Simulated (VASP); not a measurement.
Wanted: the native input for a VASP 6.6.1 run.

```
Task                   : relaxation of cell and atoms
Functional             : PBE
Potentials or basis    : VASP PAW PBE potentials, release 64 (Pr_3, In_d, Br), 4f in core
Cutoff                 : 500 eV
k mesh                 : 3 × 3 × 2
Occupations            : gaussian, width 0.15 eV
Spin                   : no spin polarisation
Dipole correction      : no
Mended                 : yes
Further INCAR settings : ALGO = Normal; EDIFF = 1e-07; IBRION = 2; EDIFFG = -0.08; NSW = 36; ISIF = 3
```

The structure of PrInBr4 lies in POSCAR:

```
PrInBr4
1.0
    4.7969500500      0.0000000000      0.0000000000
    0.0000000000      4.7969500500      0.0000000000
    0.0000000000      0.0000000000      7.9789359200
Pr In Br
1 1 4
Direct
    0.0000000000      0.0000000000      0.0000000000
    0.5000000000      0.5000000000      0.5000000000
    0.5000000000      0.0000000000      0.6975501200
    0.0000000000      0.5000000000      0.3024498800
    0.5000000000      0.0000000000      0.3024498800
    0.0000000000      0.5000000000      0.6975501200
```

The cell was built from a structure type or drawn by symmetry, and may not be a known phase.

The input as run:

INCAR

```
  ALGO = Normal
  EDIFF = 1E-7
  EDIFFG = -0.08
  ENCUT = 500
  GGA = PE
  GGA_COMPAT = False
  IBRION = 2
  ISIF = 3
  ISMEAR = 0
  LASPH = True
  LCHARG = False
  LMAXMIX = 6
  LREAL = False
  LWAVE = False
  NELM = 200
  NELMIN = 4
  NSW = 36
  PREC = Accurate
  SIGMA = 0.15
```

KPOINTS

```
k-points
0
Gamma
  3 3 2
```

Potentials or basis: VASP PAW PBE potentials, release 64 (Pr_3, In_d, Br), 4f in core.

Run with:

```sh
$ cat potpaw_PBE.64/Pr_3/POTCAR potpaw_PBE.64/In_d/POTCAR potpaw_PBE.64/Br/POTCAR > POTCAR
$ mpirun -np 1 vasp_std > vasp.out
```

It gave:

- Relaxed volume: 34.93 Å³/atom
- Relaxed cell: a = 5.165 Å, b = 5.165 Å, c = 7.855 Å, α = 90.00°, β = 90.00°, γ = 90.00°
- Space group after relaxing (to 0.1 Å): P4/mmm (No. 123)
- Energy gained by relaxing: 650.1 meV/atom
- Ionic steps: 12
- Pressure after relaxing: -0.1 GPa
- Largest force after relaxing: 0.027 eV/Å
- Band gap on the k mesh: 2.17 eV (least direct gap 2.40 eV)

Caveat: the k points lie up to 0.41 Å⁻¹ apart in the final cell; the electronic state changed during the relaxation; spin-orbit coupling is left out, which moves the levels of the heavy elements; an odd mesh through Γ misses points on the zone boundary, where band edges can lie; the 4f electrons are frozen in the core, so they carry no moment and show no levels.

Wall time 4.2 min on 1 thread of Intel(R) Xeon(R) 6975P-C (Granite Rapids), with other jobs on the host, peak memory 0.28 GiB.
